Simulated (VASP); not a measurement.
# Cs2MnF5 (a cell with a defect) in VASP: notebook

Runs on Cs2MnF5 (a cell with a defect). Level: PBEsol+U. Tasks: electric field gradients.

Everything below comes from runs of VASP 6.6.1. Logs are shortened: lines on timing, memory, paths and dates and some standing lists are left out, and cuts for length are marked.

**1. The cell of the first run**

The cell holds a defect, 48 atoms: a = 8.950 Å, b = 8.950 Å, c = 12.807 Å, α = 90.00°, β = 90.00°, γ = 90.00°.

**2. Electric field gradients, PBEsol+U, collinear spin, ferromagnetic start**

INCAR reads:

```
PREC = Accurate
ENCUT = 520
EDIFF = 1E-8
ISMEAR = 0
SIGMA = 0.01
LREAL = Auto
LASPH = T
NELM = 150
ALGO = Normal
ISIF = 2
LWAVE = F
LCHARG = F
ISPIN = 2
MAGMOM = 0 0 0 0 0 0 0 0 0 0 0 0 4 4 4 4 4 5 0 0 0 0 0 0 0 0 0 0 0 0 0 0 0 0 0 0 0 0 0 0 0 0 0 0 0 0 0 0
LORBIT = 11
NUPDOWN = 25.0
LMAXMIX = 4
LDAU = T
LDAUTYPE = 2
LDAUL = -1 2 -1
LDAUU = 0 4 0
LDAUJ = 0 0 0
LDAUPRINT = 1
GGA = PS
LEFG = T
NELECT = 397.0
NBANDS = 232
NCORE = 4
```

KPOINTS reads:

```
Automatic mesh
0
Gamma
  1 1 1
```

POSCAR reads:

```
Cs2MnF5
1.0
    6.3286250200      6.3286250200      0.0000000000
   -6.3286250200      6.3286250200      0.0000000000
    0.0000000000      0.0000000000     12.8066184600
Cs Mn F
12 6 30
Direct
    0.2489640000      0.2492170000      0.1666660000
    0.7507040000      0.7507230000      0.1667080000
    0.2492410000      0.7507590000      0.1666390000
    0.7508060000      0.2489380000      0.1666960000
    0.2544730000      0.2543810000      0.5079590000
    0.7454750000      0.7454470000      0.5080030000
    0.2546210000      0.7453420000      0.5079670000
    0.7457420000      0.2543700000      0.5079750000
    0.2549160000      0.2541140000      0.8252300000
    0.7456260000      0.7448810000      0.8252510000
    0.2546890000      0.7450470000      0.8252100000
    0.7455240000      0.2543180000      0.8252510000
   -0.0000200000     -0.0001870000     -0.0012590000
    0.5001270000      0.4997830000      0.0006390000
   -0.0000750000     -0.0000150000      0.3347060000
    0.5000260000      0.5000660000      0.3327210000
    0.0001250000     -0.0002850000      0.6667240000
    0.5002230000      0.4997050000      0.6663390000
    0.2906470000      0.4997410000      0.0021140000
    0.7909090000     -0.0002370000      0.0003990000
    0.0000320000      0.7907760000      0.0008420000
    0.5000560000      0.2904300000      0.0026160000
   -0.0001520000      0.2088930000      0.0003020000
    0.5000810000      0.7091620000      0.0020600000
   -0.0003590000      0.0004090000      0.1668890000
    0.4998040000      0.5004860000      0.1666170000
    0.2090780000     -0.0000820000      0.0008350000
    0.7094180000      0.4997410000      0.0024570000
    0.2906550000      0.4999040000      0.3310990000
    0.7908460000     -0.0002950000      0.3331860000
    0.0002070000      0.7908240000      0.3329420000
    0.5000660000      0.2906380000      0.3309370000
   -0.0002420000      0.2091480000      0.3330960000
    0.4999240000      0.7094590000      0.3309900000
    0.0000350000      0.0001480000      0.5002200000
    0.5002340000      0.5003860000      0.4965290000
    0.2090590000      0.0001380000      0.3329200000
    0.7094110000      0.5000790000      0.3308120000
    0.2654640000      0.4996960000      0.6664860000
    0.7914740000     -0.0001450000      0.6669580000
    0.0000200000      0.7910090000      0.6666520000
    0.5001940000      0.2649990000      0.6662710000
    0.0002830000      0.2084330000      0.6669800000
    0.5002100000      0.7344590000      0.6667470000
    0.0005510000     -0.0006530000      0.8333550000
    0.5005240000      0.4993130000      0.8366270000
    0.2088760000     -0.0004150000      0.6667260000
    0.7349600000      0.4996600000      0.6664530000
```

Potentials or basis: VASP PAW PBE potentials, release 64 (Cs_sv, Mn_pv, F).

On the command line:

```sh
cat potpaw_PBE.64/Cs_sv/POTCAR potpaw_PBE.64/Mn_pv/POTCAR potpaw_PBE.64/F/POTCAR > POTCAR
mpirun -np 4 vasp_std > vasp.out
```

OUTCAR:

```text
PREC = Accurate
   ENCUT = 520
   EDIFF = 1E-8
   ISMEAR = 0
   LREAL = Auto
   LASPH = T
   NELM = 150
   ISIF = 2
   ISPIN = 2
   LORBIT = 11
   NUPDOWN = 25.0
   GGA = PS
   NELECT = 397.0

 ion  position               nearest neighbor table
   1  0.249  0.249  0.167-
   2  0.751  0.751  0.167-
   3  0.249  0.751  0.167-
   4  0.751  0.249  0.167-
   5  0.254  0.254  0.508-
   6  0.745  0.745  0.508-
   7  0.255  0.745  0.508-
   8  0.746  0.254  0.508-
   9  0.255  0.254  0.825-
  10  0.746  0.745  0.825-
  11  0.255  0.745  0.825-
  12  0.746  0.254  0.825-
  13  1.000  1.000  0.999-  21 1.87  20 1.87  23 1.87  27 1.87  45 2.12  25 2.15
  14  0.500  0.500  0.001-  28 1.87  22 1.87  24 1.87  19 1.87  46 2.10  26 2.13
  15  1.000  1.000  0.335-  30 1.87  37 1.87  33 1.87  31 1.87  35 2.12  25 2.15
  16  0.500  0.500  0.333-  29 1.87  38 1.87  34 1.87  32 1.87  36 2.10  26 2.13
  17  0.000  1.000  0.667-  40 1.87  41 1.87  43 1.87  47 1.87  35 2.13  45 2.13
[... 17 lines left out ...]
  35  0.000  0.000  0.500-  15 2.12  17 2.13
  36  0.500  0.500  0.497-  16 2.10  18 2.17
  37  0.209  0.000  0.333-  15 1.87
  38  0.709  0.500  0.331-  16 1.87
  39  0.265  0.500  0.666-  18 2.10
  40  0.791  1.000  0.667-  17 1.87
  41  0.000  0.791  0.667-  17 1.87
  42  0.500  0.265  0.666-  18 2.10
  43  0.000  0.208  0.667-  17 1.87
  44  0.500  0.734  0.667-  18 2.10
  45  0.001  0.999  0.833-  13 2.12  17 2.13
  46  0.501  0.499  0.837-  14 2.10  18 2.18
  47  0.209  1.000  0.667-  17 1.87
  48  0.735  0.500  0.666-  18 2.10

  LATTYP: Found a simple tetragonal cell.
 ALAT       =     8.9500273345
 C/A-ratio  =     1.4309027203

  Lattice vectors:

 A1 = (   6.3286250200,   6.3286250200,   0.0000000000)
 A2 = (  -6.3286250200,   6.3286250200,   0.0000000000)
 A3 = (   0.0000000000,   0.0000000000,  12.8066184600)

Analysis of symmetry for initial positions (statically):
=====================================================================
 Subroutine PRICEL returns:
 Original cell was already a primitive cell.

 Routine SETGRP: Setting up the symmetry group for a
 simple tetragonal supercell.

 Subroutine GETGRP returns: Found  1 space group operations
 (whereof  1 operations were pure point group operations)
 out of a pool of 16 trial point group operations.

The static configuration has the point symmetry C_1 .

Analysis of symmetry for dynamics (positions and initial velocities):
=====================================================================
 Subroutine PRICEL returns:
 Original cell was already a primitive cell.

 Routine SETGRP: Setting up the symmetry group for a
 simple tetragonal supercell.

 Subroutine GETGRP returns: Found  1 space group operations
 (whereof  1 operations were pure point group operations)
 out of a pool of 16 trial point group operations.

The dynamic configuration has the point symmetry C_1 .

Analysis of structural, dynamic, and magnetic symmetry:
=====================================================================
 Subroutine PRICEL returns:
 Original cell was already a primitive cell.

 Routine SETGRP: Setting up the symmetry group for a
 simple tetragonal supercell.

 Subroutine GETGRP returns: Found  1 space group operations
 (whereof  1 operations were pure point group operations)
 out of a pool of 16 trial point group operations.

The overall configuration has the point symmetry C_1 .

 Subroutine INISYM returns: Found  1 space group operations
 (whereof  1 operations are pure point group operations),
 and found     1 'primitive' translations
[... 402 lines left out ...]
  o =  0.9790  v = -1.0000  0.0010 -0.0045 -0.0009 -0.0000  0.0000  0.0000  0.0000  0.0000  0.0000      0.0000  0.0000  0.0000  0.0000  0.0000  0.0000  0.0000  0.0000  0.0000  0.0000

 number of electron     397.0000144 magnetization      25.0000010

 Free energy of the ion-electron system (eV)
  ---------------------------------------------------
  ext. energy  EPLUGINS =         0.00000000
  ---------------------------------------------------
  free energy    TOTEN  =      -246.01536195 eV

  energy without entropy =     -246.01536195  energy(sigma->0) =     -246.01536195

 E-fermi :  -1.5432     XC(G=0):  -8.4209

 val. band max:        0.6873473605   @ k =   0.0000   0.0000   0.0000
 cond. band min:       1.2717520070   @ k =   0.0000   0.0000   0.0000
 fundamental gap:      0.5844046465
 Fermi energy:         0.7674354816

 spin component 1

 k-point     1 :       0.0000    0.0000    0.0000
  band No.  band energies     occupation
      1     -50.6159      1.00000
      2     -50.6152      1.00000
      3     -50.6128      1.00000
      4     -50.6124      1.00000
      5     -50.6054      1.00000
      6     -50.6043      1.00000
[... 202 lines left out ...]
    209      -0.5895      1.00000
    210       0.2275      1.00000
 Fermi energy:        -1.5432159651

 spin component 2

 k-point     1 :       0.0000    0.0000    0.0000
  band No.  band energies     occupation
      1     -46.6893      1.00000
      2     -46.6877      1.00000
      3     -46.6862      1.00000
      4     -46.6854      1.00000
      5     -46.6757      1.00000
      6     -46.6733      1.00000
[... 202 lines left out ...]
    209       4.1668      0.00000
    210       4.5743      0.00000
 [bands above 210 left out]

------------------------ aborting loop because EDIFF is reached ----------------------------------------

  FORCE on cell =-STRESS in cart. coord.  units (eV):
  Direction    XX          YY          ZZ          XY          YZ          ZX
  --------------------------------------------------------------------------------------
  -------------------------------------------------------------------------------------
  Total        6.8890178      6.8916250      0.8559422      0.0088572      0.0023261     -0.0017846
  in kB       10.7593168     10.7633888      1.3368166      0.0138333      0.0036329     -0.0027873
  external PRESSURE =       7.6198407 kB  Pullay stress =       0.0000000 kB

 VOLUME and BASIS-vectors are now :
 -----------------------------------------------------------------------------
  energy-cutoff  :      520.00
  volume of cell :     1025.85
      direct lattice vectors                 reciprocal lattice vectors
     6.328625020  6.328625020  0.000000000     0.079006103  0.079006103  0.000000000
    -6.328625020  6.328625020  0.000000000    -0.079006103  0.079006103  0.000000000
     0.000000000  0.000000000 12.806618460     0.000000000  0.000000000  0.078084625

 POSITION                                       TOTAL-FORCE (eV/Angst)
 -----------------------------------------------------------------------------------
     -0.00160      3.15280      2.13443        -0.000665     -0.002530      0.000352
     -0.00012      9.50197      2.13497         0.000048      0.005038     -0.000745
     -3.17392      6.32863      2.13408        -0.003609      0.000019      0.000216
      3.17613      6.32700      2.13481         0.002450     -0.000407      0.000172
      0.00058      3.22035      6.50524         0.001104     -0.005219     -0.006190
      0.00018      9.43549      6.50580         0.000768      0.007403     -0.006153
[... 40 lines left out ...]
     -5.00410      7.64790      8.53851         0.087879      0.089965     -0.003502
      1.48913      7.81345      8.53501        -0.049442     -0.043210     -0.001351
 -----------------------------------------------------------------------------------
    total drift:                               -0.014900     -0.004674     -0.003155

  FREE ENERGIE OF THE ION-ELECTRON SYSTEM (eV)
  ---------------------------------------------------
  free  energy   TOTEN  =      -246.0153619488 eV

  energy  without entropy=     -246.0153619488  energy(sigma->0) =     -246.01536195

 Electric field gradients (V/A^2)
---------------------------------------------------------------------
 ion       V_xx      V_yy      V_zz      V_xy      V_xz      V_yz
---------------------------------------------------------------------
   1     110.059   -65.931   -44.128     0.193     0.184    -0.031
   2     110.135   -66.092   -44.043     0.049     0.104     0.607
   3     -65.979   110.067   -44.088    -0.169    -0.674    -0.018
   4     -66.061   110.130   -44.069    -0.182    -0.034    -0.210
   5      88.757   -54.212   -34.545     0.056     0.002   -14.180
   6      89.004   -54.740   -34.264    -0.002    -0.345    13.876
[... 40 lines left out ...]
  47      20.395    20.224   -40.619    71.462     0.069     0.056
  48       5.799     5.753   -11.551    26.331     0.062     0.020
---------------------------------------------------------------------

 Electric field gradients after diagonalization (V/A^2)
 (convention: |V_zz| > |V_xx| > |V_yy|)
----------------------------------------------------------------------
 ion       V_xx      V_yy      V_zz     asymmetry (V_yy - V_xx)/ V_zz
----------------------------------------------------------------------
   1     -65.931   -44.128   110.059       0.198
   2     -66.109   -44.026   110.135       0.201
   3     -66.000   -44.067   110.067       0.199
   4     -66.061   -44.070   110.131       0.200
   5     -61.634   -27.122    88.757       0.389
   6     -61.746   -27.259    89.005       0.387
[... 40 lines left out ...]
  47     -51.153   -40.619    91.772       0.115
  48     -20.556   -11.551    32.107       0.280
----------------------------------------------------------------------

           NMR quadrupolar parameters

 Cq : quadrupolar parameter    Cq=e*Q*V_zz/h
 eta: asymmetry parameters     (V_yy - V_xx)/ V_zz
 Q  : nuclear electric quadrupole moment in mb (millibarn)
----------------------------------------------------------------------
 ion       Cq(MHz)       eta       Q (mb)
----------------------------------------------------------------------
   1       0.266       0.198       1.000
   2       0.266       0.201       1.000
   3       0.266       0.199       1.000
   4       0.266       0.200       1.000
   5       0.215       0.389       1.000
   6       0.215       0.387       1.000
[... 40 lines left out ...]
  47       0.222       0.115       1.000
  48       0.078       0.280       1.000
----------------------------------------------------------------------

 total charge

# of ion       s       p       d       tot
------------------------------------------
    1        1.842   4.714   0.027   6.583
    2        1.842   4.714   0.027   6.583
    3        1.842   4.714   0.027   6.583
    4        1.842   4.714   0.027   6.583
    5        1.843   4.711   0.030   6.584
    6        1.843   4.711   0.030   6.584
[... 40 lines left out ...]
   47        1.736   4.342   0.000   6.079
   48        1.732   4.334   0.000   6.066
--------------------------------------------------
tot         75.738 224.646  29.272 329.656

 magnetization (x)

# of ion       s       p       d       tot
------------------------------------------
    1        0.000  -0.000   0.000   0.000
    2        0.000  -0.000   0.000   0.000
    3        0.000  -0.000   0.000   0.000
    4        0.000  -0.000   0.000   0.000
    5        0.000   0.000   0.000   0.000
    6        0.000   0.000   0.000   0.000
[... 40 lines left out ...]
   47        0.000  -0.002   0.000  -0.001
   48        0.002   0.019   0.000   0.021
--------------------------------------------------
tot          0.211   0.611  23.436  24.258
```

Wall time 8.7 min (4 MPI ranks of Intel Xeon Platinum 8488C (Sapphire Rapids), shared host); peak memory 0.48 GiB.

What came out:

| Item | Value |
| --- | --- |
| Free energy | -246.0154 eV |
| Largest force | 0.135 eV/Å |
| Net moment | 25.00 μB per cell |
| Site moments | Cs +0.00; Mn +3.82, +3.83, +4.65 (each value once); F -0.00, +0.07, +0.08, +0.06, +0.02 (each value once) μB |
| Largest electric field gradient by atom | Cs +110.1, +88.8, +89.0, +89.2 (each value once); Mn -41.8, -50.6, -42.3, -50.7, -37.2, +33.4; F +93.5, +94.1, +94.2, +64.6, +65.1, +67.9, +63.1, +32.1, +91.8 (each value once) V/Å² |
| Valence electrons inside the program's atomic spheres | Cs 6.58; Mn 11.41, 11.42, 11.31 (each value once); F 6.08, 6.09, 6.07 (each value once) |

Forces on the atoms (eV/Å):
```
Cs  -0.001 -0.003  0.000
Cs   0.000  0.005 -0.001
Cs  -0.004  0.000  0.000
Cs   0.002  0.000  0.000
Cs   0.001 -0.005 -0.006
Cs   0.001  0.007 -0.006
Cs  -0.007  0.001 -0.005
Cs   0.006  0.000 -0.007
Cs   0.000 -0.005  0.007
Cs   0.000  0.007  0.007
Cs  -0.004  0.000  0.008
Cs   0.007  0.000  0.008
Mn  -0.001  0.005 -0.007
Mn  -0.017 -0.014 -0.002
Mn   0.009  0.005  0.019
Mn   0.006 -0.004 -0.020
Mn   0.007  0.011  0.011
Mn  -0.003  0.000  0.023
F   -0.071 -0.069 -0.004
F   -0.084 -0.082  0.002
F    0.086 -0.087  0.002
F    0.080 -0.079 -0.003
F   -0.080  0.085  0.003
F   -0.078  0.078 -0.006
F    0.005 -0.003 -0.007
F    0.005 -0.006  0.005
F    0.082  0.083  0.000
F    0.085  0.085 -0.002
F   -0.077 -0.076  0.006
F   -0.084 -0.080 -0.006
F    0.074 -0.078 -0.004
F    0.074 -0.071  0.005
F   -0.077  0.078 -0.004
F   -0.077  0.078  0.006
F    0.004 -0.003 -0.024
F    0.005 -0.009 -0.018
F    0.078  0.077 -0.005
F    0.075  0.076  0.005
F    0.045  0.050  0.001
F   -0.096 -0.095 -0.002
F    0.093 -0.093 -0.003
F   -0.049  0.045  0.000
F   -0.093  0.089 -0.002
F    0.045 -0.049 -0.001
F   -0.005 -0.001  0.021
F   -0.007 -0.001  0.011
F    0.088  0.090 -0.004
F   -0.049 -0.043 -0.001
```

Electric field gradients, principal values (V/Å²):
| atom | least | middle | greatest (by size) |
| --- | --- | --- | --- |
| 1 Cs | -44.128 | -65.931 | 110.059 |
| 2 Cs | -44.026 | -66.109 | 110.135 |
| 3 Cs | -44.067 | -66.000 | 110.067 |
| 4 Cs | -44.070 | -66.061 | 110.131 |
| 5 Cs | -27.122 | -61.634 | 88.757 |
| 6 Cs | -27.259 | -61.746 | 89.005 |
| 7 Cs | -27.787 | -61.210 | 88.997 |
| 8 Cs | -26.563 | -62.217 | 88.780 |
| 9 Cs | -28.007 | -61.153 | 89.160 |
| 10 Cs | -27.758 | -61.277 | 89.035 |
| 11 Cs | -28.006 | -60.967 | 88.973 |
| 12 Cs | -27.721 | -61.520 | 89.240 |
| 13 Mn | 20.869 | 20.898 | -41.767 |
| 14 Mn | 25.286 | 25.304 | -50.589 |
| 15 Mn | 21.142 | 21.165 | -42.306 |
| 16 Mn | 25.356 | 25.391 | -50.746 |
| 17 Mn | 18.582 | 18.594 | -37.175 |
| 18 Mn | -16.683 | -16.747 | 33.430 |
| 19 F | -41.407 | -52.052 | 93.459 |
| 20 F | -41.238 | -52.911 | 94.148 |
| 21 F | -41.273 | -52.873 | 94.146 |
| 22 F | -41.402 | -52.084 | 93.487 |
| 23 F | -41.281 | -52.875 | 94.156 |
| 24 F | -41.476 | -52.006 | 93.483 |
| 25 F | -32.273 | -32.280 | 64.553 |
| 26 F | -32.537 | -32.559 | 65.095 |
| 27 F | -41.294 | -52.823 | 94.117 |
| 28 F | -41.451 | -52.028 | 93.479 |
| 29 F | -41.462 | -52.067 | 93.529 |
| 30 F | -41.354 | -52.823 | 94.177 |
| 31 F | -41.256 | -52.909 | 94.165 |
| 32 F | -41.377 | -52.116 | 93.493 |
| 33 F | -41.371 | -52.773 | 94.144 |
| 34 F | -41.530 | -51.961 | 93.492 |
| 35 F | -33.920 | -33.932 | 67.852 |
| 36 F | -31.560 | -31.566 | 63.126 |
| 37 F | -41.317 | -52.887 | 94.204 |
| 38 F | -41.475 | -52.036 | 93.511 |
| 39 F | -11.521 | -20.581 | 32.103 |
| 40 F | -40.571 | -51.190 | 91.760 |
| 41 F | -40.584 | -51.173 | 91.756 |
| 42 F | -11.520 | -20.593 | 32.114 |
| 43 F | -40.594 | -51.165 | 91.759 |
| 44 F | -11.560 | -20.541 | 32.101 |
| 45 F | -33.938 | -33.948 | 67.886 |
| 46 F | -31.521 | -31.530 | 63.051 |
| 47 F | -40.619 | -51.153 | 91.772 |
| 48 F | -11.551 | -20.556 | 32.107 |

Eigenvalues of the final occupation matrices:
```tsv
site	spin	trace	eigenvalues
site 13 d	1	4.29	0.40 0.96 0.96 0.97 1.00
site 13 d	2	0.52	0.05 0.05 0.07 0.12 0.24
site 14 d	1	4.29	0.40 0.96 0.96 0.97 1.00
site 14 d	2	0.53	0.05 0.05 0.07 0.12 0.24
site 15 d	1	4.29	0.40 0.96 0.96 0.97 1.00
site 15 d	2	0.52	0.05 0.05 0.07 0.12 0.24
site 16 d	1	4.29	0.40 0.96 0.96 0.97 1.00
site 16 d	2	0.53	0.05 0.05 0.07 0.12 0.24
site 17 d	1	4.31	0.41 0.96 0.96 0.97 1.00
site 17 d	2	0.52	0.05 0.05 0.07 0.12 0.24
site 18 d	1	4.79	0.94 0.94 0.95 0.98 0.98
site 18 d	2	0.18	0.02 0.02 0.02 0.05 0.08
```

Caveat: the k points lie up to 0.70 Å⁻¹ apart; the cell carries a net charge on a neutralising background, which shifts energy and pressure; the cell is charged against a uniform background, so pressure and absolute levels hang on convention; without QUAD_EFG the Cq values of the log hold for a quadrupole moment of 1 mb, not for the nuclei; the PAW data sets were made with another functional, which shifts forces and pressure a little; spin-orbit coupling is left out, which moves the levels of the heavy elements; the total moment is fixed, so each spin has its own Fermi level; only a ferromagnetic start was run, and an antiferromagnetic order may lie lower in energy. The state reached can hang on the start; a lower one may exist.

(Continued in part 2 of 2.)
